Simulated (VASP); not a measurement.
# Vibrations of TlInTe2: a test of the settings, part 2 of 3

Aim: test the modes of TlInTe2 against the numerical settings. The starting structure is a measured crystal structure from the Crystallography Open Database.

VASP 6.6.1.

## Step 2: Reference modes (continued)

Level of this step: LDA; plane waves and PAW (Tl_d, Te, In_d) (VASP).

OUTCAR, selected parts (step 2):

```text
ion  position               nearest neighbor table
   1  0.750  0.750  0.000-   4 3.50   6 3.50   3 3.50   3 3.50   5 3.50   5 3.50   6 3.50   4 3.50
                             2 3.52   2 3.52
   2  0.250  0.250  0.000-   4 3.50   6 3.50   5 3.50   5 3.50   3 3.50   3 3.50   6 3.50   4 3.50
                             1 3.52   1 3.52
   3  0.814  0.686  0.500-   7 2.81   8 2.81   2 3.50   1 3.50   1 3.50   2 3.50
   4  0.314  0.814  0.128-   7 2.81   8 2.81   2 3.50   1 3.50   1 3.50   2 3.50
   5  0.186  0.314  0.500-   7 2.81   8 2.81   1 3.50   2 3.50   2 3.50   1 3.50
   6  0.686  0.186  0.872-   8 2.81   7 2.81   2 3.50   1 3.50   1 3.50   2 3.50
   7  0.250  0.750  0.500-   4 2.81   6 2.81   5 2.81   3 2.81   8 3.52   8 3.52
   8  0.750  0.250  0.500-   6 2.81   4 2.81   5 2.81   3 2.81   7 3.52   7 3.52

  LATTYP: Found a body centered tetragonal cell.
 ALAT       =     8.2977649330
 C/A-ratio  =     0.8493300418

 Subroutine GETGRP returns: Found 16 space group operations
 (whereof  8 operations were pure point group operations)

The static configuration has the point symmetry C_4h.
 The point group associated with its full space group is D_4h.

 Found     13 irreducible k-points:

   k-points           NKPTS =     13   k-points in BZ     NKDIM =     13   number of bands    NBANDS=     47

   dimension x,y,z NGX =    48 NGY =   48 NGZ =   48
   dimension x,y,z NGXF=    96 NGYF=   96 NGZF=   96

   ENCUT  =  450.0 eV  33.07 Ry    5.75 a.u.  11.84 11.84 11.84*2*pi/ulx,y,z

   NELECT =      76.0000    total number of electrons

 k-points in reciprocal lattice and weights: Automatic mesh
   0.00000000  0.00000000  0.00000000       0.016
   0.25000000 -0.00000000  0.00000000       0.125
   0.50000000 -0.00000000  0.00000000       0.062
   0.25000000  0.25000000  0.00000000       0.125
   0.50000000  0.25000000  0.00000000       0.250
  -0.25000000  0.25000000  0.00000000       0.062
   0.50000000  0.50000000  0.00000000       0.031
   0.25000000  0.25000000  0.25000000       0.031
  -0.25000000  0.25000000  0.25000000       0.062
   0.50000000  0.50000000  0.25000000       0.062
  -0.25000000  0.50000000  0.25000000       0.125
  -0.25000000 -0.25000000  0.25000000       0.031
   0.50000000  0.50000000  0.50000000       0.016

 average (electrostatic) potential at core
       1 -83.1361       2 -83.1361       3 -88.8408       4 -88.8286       5 -88.8408
       6 -88.8286       7 -94.7951       8 -94.7951

 E-fermi :   6.4246

 k-point     1 :       0.0000    0.0000    0.0000
  band No.  band energies     occupation
    ...
     34       2.7740      2.00000
     35       4.7073      2.00000
     36       4.7195      2.00000
     37       5.3891      2.00000
     38       5.4203      2.00000
     39       7.6943      0.00000
     40       8.6171      0.00000
     41       9.3621      0.00000
     42       9.6755      0.00000
     43       9.7045      0.00000
    ...

 k-point     2 :       0.2500   -0.0000    0.0000
  band No.  band energies     occupation
    ...
     34       4.1922      2.00000
     35       4.4120      2.00000
     36       4.7349      2.00000
     37       4.8958      2.00000
     38       5.3999      2.00000
     39       7.4252      0.00000
     40       8.0912      0.00000
     41       8.5634      0.00000
     42       9.0592      0.00000
     43       9.1187      0.00000
    ...

 k-point     3 :       0.5000   -0.0000    0.0000
  band No.  band energies     occupation
    ...
     34       4.1238      2.00000
     35       4.6641      2.00000
     36       4.6644      2.00000
     37       5.0291      2.00000
     38       5.0369      2.00000
     39       7.2569      0.00000
     40       7.2600      0.00000
     41       8.5073      0.00000
     42       8.5134      0.00000
     43       8.7092      0.00000
    ...

  Total        0.0159123      0.0159123      0.0117921     -0.1268229      0.0000000      0.0000000
  in kB        0.1050783      0.1050783      0.0778701     -0.8374875      0.0000000      0.0000000
  external PRESSURE =       0.0960089 kB  Pullay stress =       0.0000000 kB

  energy-cutoff  :      450.00
  volume of cell :      242.62
      direct lattice vectors                 reciprocal lattice vectors
    -4.148882466  4.148882466  3.523770519     0.000000000  0.120514380  0.141893463
     4.148882466 -4.148882466  3.523770519     0.120514380  0.000000000  0.141893463
     4.148882466  4.148882466 -3.523770519     0.120514380  0.120514380  0.000000000

 POSITION                                       TOTAL-FORCE (eV/Angst)
 -----------------------------------------------------------------------------------
      0.00000      0.00000      5.28566         0.000000     -0.000000     -0.000436
      0.00000      0.00000      1.76189         0.000000     -0.000000     -0.000436
      1.54427      2.60461      3.52377         0.022863     -0.022863     -0.021839
      2.60461     -1.54427      3.52377         0.022726      0.022726     -0.021168
      2.60461      1.54427      0.00000        -0.022863      0.022863     -0.021839
      1.54427      5.69315      0.00000        -0.022726     -0.022726     -0.021168
      4.14888      0.00000      1.74689        -0.000000     -0.000000      0.119617
      0.00000      4.14888      1.76189        -0.000000     -0.000000     -0.032731
 -----------------------------------------------------------------------------------
    total drift:                               -0.000001     -0.000001      0.001163

  FREE ENERGIE OF THE ION-ELECTRON SYSTEM (eV)
  ---------------------------------------------------
  free  energy   TOTEN  =       -30.0148698323 eV

  energy  without entropy=      -30.0148698323  energy(sigma->0) =      -30.01486983

 Eigenvectors and eigenvalues of the dynamical matrix
 ----------------------------------------------------

   1 f  =    5.617386 THz    35.295075 2PiTHz  187.375815 cm-1    23.231630 meV
             X         Y         Z           dx          dy          dz
      0.000000  0.000000  5.285656    -0.000000   -0.000000    0.000000
      0.000000  0.000000  1.761885    -0.000000   -0.000000    0.000000
      1.544272  2.604610  3.523771    -0.222503    0.222503   -0.000000
      2.604610 -1.544272  3.523771    -0.222503   -0.222503   -0.000000
      2.604610  1.544272  0.000000     0.222503   -0.222503   -0.000000
      1.544272  5.693155  0.000000     0.222503    0.222503   -0.000000
      4.148882  0.000000  1.761885     0.000000   -0.000000   -0.549517
      0.000000  4.148882  1.761885    -0.000000   -0.000000    0.549517

   2 f  =    4.795591 THz    30.131587 2PiTHz  159.963697 cm-1    19.832962 meV
[...]
2.604610  1.544272  0.000000     0.234035   -0.195553   -0.000000
      1.544272  5.693155  0.000000    -0.283344   -0.252493   -0.000000
      4.148882  0.000000  1.761885     0.056016    0.508981   -0.000000
      0.000000  4.148882  1.761885     0.056016    0.508981   -0.000000

   3 f  =    4.795591 THz    30.131587 2PiTHz  159.963697 cm-1    19.832962 meV
             X         Y         Z           dx          dy          dz
      0.000000  0.000000  5.285656    -0.027232    0.002997   -0.000000
      0.000000  0.000000  1.761885    -0.027232    0.002997   -0.000000
      1.544272  2.604610  3.523771    -0.252493    0.283344    0.000000
      2.604610 -1.544272  3.523771    -0.195553   -0.234035   -0.000000
      2.604610  1.544272  0.000000    -0.252493    0.283344    0.000000
      1.544272  5.693155  0.000000    -0.195553   -0.234035    0.000000
      4.148882  0.000000  1.761885     0.508981   -0.056016   -0.000000
      0.000000  4.148882  1.761885     0.508981   -0.056016   -0.000000

   4 f  =    4.220001 THz    26.515048 2PiTHz  140.764078 cm-1    17.452514 meV
             X         Y         Z           dx          dy          dz
      0.000000  0.000000  5.285656     0.000000    0.000000   -0.002745
      0.000000  0.000000  1.761885    -0.000000   -0.000000   -0.002745
      1.544272  2.604610  3.523771    -0.000000    0.000000    0.278804
      2.604610 -1.544272  3.523771     0.000000    0.000000    0.278804
      2.604610  1.544272  0.000000     0.000000   -0.000000    0.278804
      1.544272  5.693155  0.000000     0.000000    0.000000    0.278804
      4.148882  0.000000  1.761885     0.000000   -0.000000   -0.586966
      0.000000  4.148882  1.761885    -0.000000    0.000000   -0.586966

   5 f  =    4.159492 THz    26.134862 2PiTHz  138.745733 cm-1    17.202271 meV
             X         Y         Z           dx          dy          dz
      0.000000  0.000000  5.285656     0.005820   -0.022559    0.000000
      0.000000  0.000000  1.761885    -0.005820    0.022559    0.000000
      1.544272  2.604610  3.523771    -0.000000   -0.000000   -0.248727
      2.604610 -1.544272  3.523771    -0.000000   -0.000000    0.421676
      2.604610  1.544272  0.000000    -0.000000    0.000000    0.248727
      1.544272  5.693155  0.000000     0.000000   -0.000000   -0.421676
      4.148882  0.000000  1.761885     0.127320    0.493530    0.000000
      0.000000  4.148882  1.761885    -0.127320   -0.493530   -0.000000

   6 f  =    4.159492 THz    26.134862 2PiTHz  138.745733 cm-1    17.202271 meV
             X         Y         Z           dx          dy          dz
      0.000000  0.000000  5.285656    -0.022559   -0.005820    0.000000
      0.000000  0.000000  1.761885     0.022559    0.005820   -0.000000
      1.544272  2.604610  3.523771     0.000000   -0.000000   -0.421676
      2.604610 -1.544272  3.523771    -0.000000   -0.000000   -0.248727
      2.604610  1.544272  0.000000    -0.000000    0.000000    0.421676
      1.544272  5.693155  0.000000    -0.000000    0.000000    0.248727
      4.148882  0.000000  1.761885    -0.493530    0.127320   -0.000000
      0.000000  4.148882  1.761885     0.493530   -0.127320   -0.000000

   7 f  =    3.756307 THz    23.601571 2PiTHz  125.296903 cm-1    15.534829 meV
             X         Y         Z           dx          dy          dz
      0.000000  0.000000  5.285656     0.000000   -0.000000    0.000000
      0.000000  0.000000  1.761885     0.000000   -0.000000   -0.000000
      1.544272  2.604610  3.523771    -0.353553    0.353553   -0.000000
      2.604610 -1.544272  3.523771     0.353553    0.353553    0.000000
      2.604610  1.544272  0.000000     0.353553   -0.353553   -0.000000
      1.544272  5.693155  0.000000    -0.353553   -0.353553    0.000000
      4.148882  0.000000  1.761885    -0.000000    0.000000    0.000000
      0.000000  4.148882  1.761885     0.000000   -0.000000    0.000000

   8 f  =    3.147699 THz    19.777573 2PiTHz  104.995921 cm-1    13.017829 meV
             X         Y         Z           dx          dy          dz
      0.000000  0.000000  5.285656     0.000000   -0.000000    0.000000
      0.000000  0.000000  1.761885     0.000000   -0.000000   -0.000000
      1.544272  2.604610  3.523771     0.000000    0.000000    0.500000
      2.604610 -1.544272  3.523771     0.000000    0.000000   -0.500000
      2.604610  1.544272  0.000000     0.000000   -0.000000    0.500000
      1.544272  5.693155  0.000000    -0.000000    0.000000   -0.500000
      4.148882  0.000000  1.761885    -0.000000    0.000000   -0.000000
      0.000000  4.148882  1.761885     0.000000   -0.000000    0.000000

   9 f  =    2.543989 THz    15.984354 2PiTHz   84.858339 cm-1    10.521088 meV
             X         Y         Z           dx          dy          dz
      0.000000  0.000000  5.285656    -0.000000   -0.000000   -0.000000
      0.000000  0.000000  1.761885    -0.000000   -0.000000   -0.000000
      1.544272  2.604610  3.523771    -0.274759    0.274759   -0.000000
      2.604610 -1.544272  3.523771    -0.274759   -0.274759   -0.000000
      2.604610  1.544272  0.000000     0.274759   -0.274759   -0.000000
      1.544272  5.693155  0.000000     0.274759    0.274759   -0.000000
      4.148882  0.000000  1.761885    -0.000000   -0.000000    0.445007
      0.000000  4.148882  1.761885    -0.000000   -0.000000   -0.445007

  10 f  =    2.299609 THz    14.448868 2PiTHz   76.706692 cm-1     9.510413 meV
             X         Y         Z           dx          dy          dz
      0.000000  0.000000  5.285656     0.000000    0.000000    0.482998
      0.000000  0.000000  1.761885    -0.000000    0.000000   -0.482998
      1.544272  2.604610  3.523771     0.258221    0.258221   -0.000000
      2.604610 -1.544272  3.523771     0.258221   -0.258221    0.000000
      2.604610  1.544272  0.000000    -0.258221   -0.258221   -0.000000
      1.544272  5.693155  0.000000    -0.258221    0.258221   -0.000000
      4.148882  0.000000  1.761885    -0.000000    0.000000   -0.000000
      0.000000  4.148882  1.761885    -0.000000    0.000000    0.000000

  11 f  =    2.291560 THz    14.398294 2PiTHz   76.438202 cm-1     9.477125 meV
             X         Y         Z           dx          dy          dz
      0.000000  0.000000  5.285656     0.000000    0.000000   -0.000000
      0.000000  0.000000  1.761885     0.000000    0.000000    0.000000
      1.544272  2.604610  3.523771    -0.353553   -0.353553   -0.000000
      2.604610 -1.544272  3.523771     0.353553   -0.353553    0.000000
    [... 144 further lines ...]
      1.544272  5.693155  0.000000    -0.000000    0.000000   -0.330696
      4.148882  0.000000  1.761885    -0.000000    0.000000   -0.312151
      0.000000  4.148882  1.761885    -0.000000    0.000000   -0.312151

 ELASTIC MODULI CONTR FROM IONIC RELAXATION (kBar)
 Direction    XX          YY          ZZ          XY          YZ          ZX
 --------------------------------------------------------------------------------
 XX        -161.6475   -143.8163   -156.6850      0.0000      0.0000     -0.0000
 YY        -143.8163   -161.6475   -156.6850      0.0000      0.0000      0.0000
 ZZ        -156.6850   -156.6850   -160.7403      0.0000      0.0000     -0.0000
 XY          -0.0000      0.0000      0.0000   -180.9624      0.0000      0.0000
 YZ           0.0000      0.0000      0.0000     -0.0000   -183.2652     -0.0000
 ZX          -0.0000     -0.0000     -0.0000     -0.0000     -0.0000   -183.2652
 --------------------------------------------------------------------------------

 total charge
# of ion       s       p       d       tot
------------------------------------------
    1        1.273   0.234   9.653  11.160
    2        1.273   0.234   9.653  11.160
    3        1.391   1.987   0.026   3.404
    4        1.391   1.987   0.026   3.404
    5        1.391   1.987   0.026   3.404
    6        1.391   1.987   0.026   3.404
    7        0.876   0.663   9.890  11.429
    8        0.876   0.663   9.890  11.429
--------------------------------------------------
tot          9.862   9.742  39.189  58.793

[... 3 further parts left out ...]
```

The last energy, forces, stress and levels in OUTCAR belong to the last displaced cell, not to the cell of POSCAR.

Reference: the zone-centre modes are at the top B2g (2) 187.4, Eu (2) 160.0, A2u (2) 140.8, Eg (3) 138.7 cm⁻¹, at the bottom Eu (1) 39.7, Eg (1) 32.4, A2u (1) 23.6, A2g 1.9 cm⁻¹, with 4 more of the listed ones between (levels within 1 cm⁻¹ of another are left out).

## Step 3: Modes with a 2×2×2 mesh

Against step 2 the input has a 2×2×2 mesh (also changed: KPAR).

Contents of INCAR:

```
SYSTEM = TlInTe2
PREC = Accurate
ENCUT = 450
EDIFF = 1E-08
NELM = 100
ISMEAR = 0
SIGMA = 0.03
LREAL = .FALSE.
ALGO = Normal
GGA = CA
NBANDS = 47
LORBIT = 11
LWAVE = .FALSE.
LCHARG = .FALSE.
IBRION = 6
NFREE = 2
POTIM = 0.015
NSW = 1
ISIF = 2
```

Contents of POSCAR:

```
TlInTe2
1.0
   -4.1488824665      4.1488824665      3.5237705188
    4.1488824665     -4.1488824665      3.5237705188
    4.1488824665      4.1488824665     -3.5237705188
Tl Te In
2 4 2
Direct
    0.7500000000      0.7500000000      0.0000000000
    0.2500000000      0.2500000000      0.0000000000
    0.8138929757      0.6861070243      0.5000000000
    0.3138929757      0.8138929757      0.1277859516
    0.1861070243      0.3138929757      0.5000000000
    0.6861070243      0.1861070243      0.8722140484
    0.2500000000      0.7500000000      0.5000000000
    0.7500000000      0.2500000000      0.5000000000
```

Contents of KPOINTS:

```
Automatic mesh
0
Gamma
2 2 2
0 0 0
```

The projector-augmented-wave data sets are Tl_d, Te and In_d (LDA family, release 64).

Run with:

```sh
> mpirun -np 8 vasp_std
```

What it wrote:

```text
[banner, memory and clock lines left out]
running    8 mpi-ranks, on    1 nodes
[...]
[... a notice as in an earlier step ...]

 LDA part: xc-table for (Slater(with rela. corr.)+CA(PZ))
 , standard interpolation
|                                                                             |
|           W    W    AA    RRRRR   N    N  II  N    N   GGGG   !!!           |
|           W    W   A  A   R    R  NN   N  II  NN   N  G    G  !!!           |
|           W    W  A    A  R    R  N N  N  II  N N  N  G       !!!           |
|           W WW W  AAAAAA  RRRRR   N  N N  II  N  N N  G  GGG   !            |
|           WW  WW  A    A  R   R   N   NN  II  N   NN  G    G                |
|           W    W  A    A  R    R  N    N  II  N    N   GGGG   !!!           |
|                                                                             |
|     The number of bands has been changed from the values supplied in        |
|     The orbitals not found in the WAVECAR file will be initialized with     |
[...]
DAV:   4    -0.302650669836E+02   -0.33837E+01   -0.33662E+01   456   0.291E+01
[...]
DAV:  13    -0.299278874360E+02   -0.34733E-07   -0.18452E-06   488   0.595E-03    0.681E-03
DAV:  14    -0.299278874131E+02    0.22877E-07   -0.25166E-07   504   0.278E-03    0.264E-03
DAV:  15    -0.299278874150E+02   -0.18908E-08   -0.19417E-08   344   0.521E-04
   1 F= -.29927887E+02 E0= -.29927887E+02  d E =-.200048E-11
[... from here on, the cycles between the ionic steps are left out ...]
   2 F= -.29927785E+02 E0= -.29927785E+02  d E =-.178616E-11
   3 F= -.29927785E+02 E0= -.29927785E+02  d E =-.178074E-11
   4 F= -.29927940E+02 E0= -.29927940E+02  d E =-.145923E-11
   5 F= -.29927940E+02 E0= -.29927940E+02  d E =-.145918E-11
   6 F= -.29927025E+02 E0= -.29927025E+02  d E =-.257610E-11
   7 F= -.29927720E+02 E0= -.29927720E+02  d E =-.650297E-11
   8 F= -.29927440E+02 E0= -.29927440E+02  d E =-.179192E-11
   9 F= -.29927440E+02 E0= -.29927440E+02  d E =-.179177E-11
  10 F= -.29927285E+02 E0= -.29927285E+02  d E =-.180758E-11
  11 F= -.29927285E+02 E0= -.29927285E+02  d E =-.180416E-11
  12 F= -.29927000E+02 E0= -.29927000E+02  d E =-.205578E-11
  13 F= -.29927000E+02 E0= -.29927000E+02  d E =-.204974E-11
 Finite differences progress:
  Degree of freedom:   6/  6
  Displacement:        2/  2
  Total:              12/ 12
```

Run time: 1.7 min. Hardware: 8 MPI ranks of Intel Xeon Platinum 8124M at 3.00GHz (Skylake/Cascade Lake), shared host; peak memory 1.5 GiB.

OUTCAR, selected parts (step 3):

```text
  Total        0.5620041      0.5620041     -0.5529185     -0.1364833      0.0000000      0.0000000
  in kB        3.7112496      3.7112496     -3.6512521     -0.9012811      0.0000000      0.0000000
  external PRESSURE =       1.2570824 kB  Pullay stress =       0.0000000 kB

 POSITION                                       TOTAL-FORCE (eV/Angst)
 -----------------------------------------------------------------------------------
      0.00000      0.00000      5.28566        -0.000000     -0.000000     -0.000315
      0.00000      0.00000      1.76189        -0.000000     -0.000000     -0.000315
      1.54427      2.60461      3.52377         0.000788     -0.000788     -0.022636
      2.60461     -1.54427      3.52377         0.046142      0.046142     -0.021950
      2.60461      1.54427      0.00000        -0.000788      0.000788     -0.022636
      1.54427      5.69315      0.00000        -0.046142     -0.046142     -0.021950
      4.14888      0.00000      1.74689        -0.000000     -0.000000      0.120884
      0.00000      4.14888      1.76189        -0.000000     -0.000000     -0.031082
 -----------------------------------------------------------------------------------
    total drift:                               -0.000001     -0.000001      0.001199

  FREE ENERGIE OF THE ION-ELECTRON SYSTEM (eV)
  ---------------------------------------------------
  free  energy   TOTEN  =       -29.9269997812 eV

  energy  without entropy=      -29.9269997812  energy(sigma->0) =      -29.92699978

[... 1 part as in an earlier step ...]

[... 2 further parts left out ...]
[key lines of the parts left out:]
E-fermi :   6.4059
```

The last energy, forces and stress in OUTCAR belong to the last displaced cell, not to that of POSCAR.

With a 2×2×2 mesh the compared modes are at the top B2g (2) 189.5, Eu (2) 162.3 cm⁻¹, at the bottom A2u (1) 12.7, A2g -69.7 cm⁻¹, with 8 more of the listed ones between; A2g, real with the reference, turns imaginary. Imaginary, given as negative numbers: A2g.

(Part 2 of 3 ends here.)

[Lines on the potential files, build, host, timing and source positions are cut from VASP's logs without a mark.]

[Logs are printed without paths, hosts, clocks, repeated set-up lines and the standing remarks that a program may print on its own settings, such as how far it seeks lower states.]

[Hosts, paths, dates, database ids (printed as entryN), source tags and the programs' standing remarks are cut or masked in the printed files.]
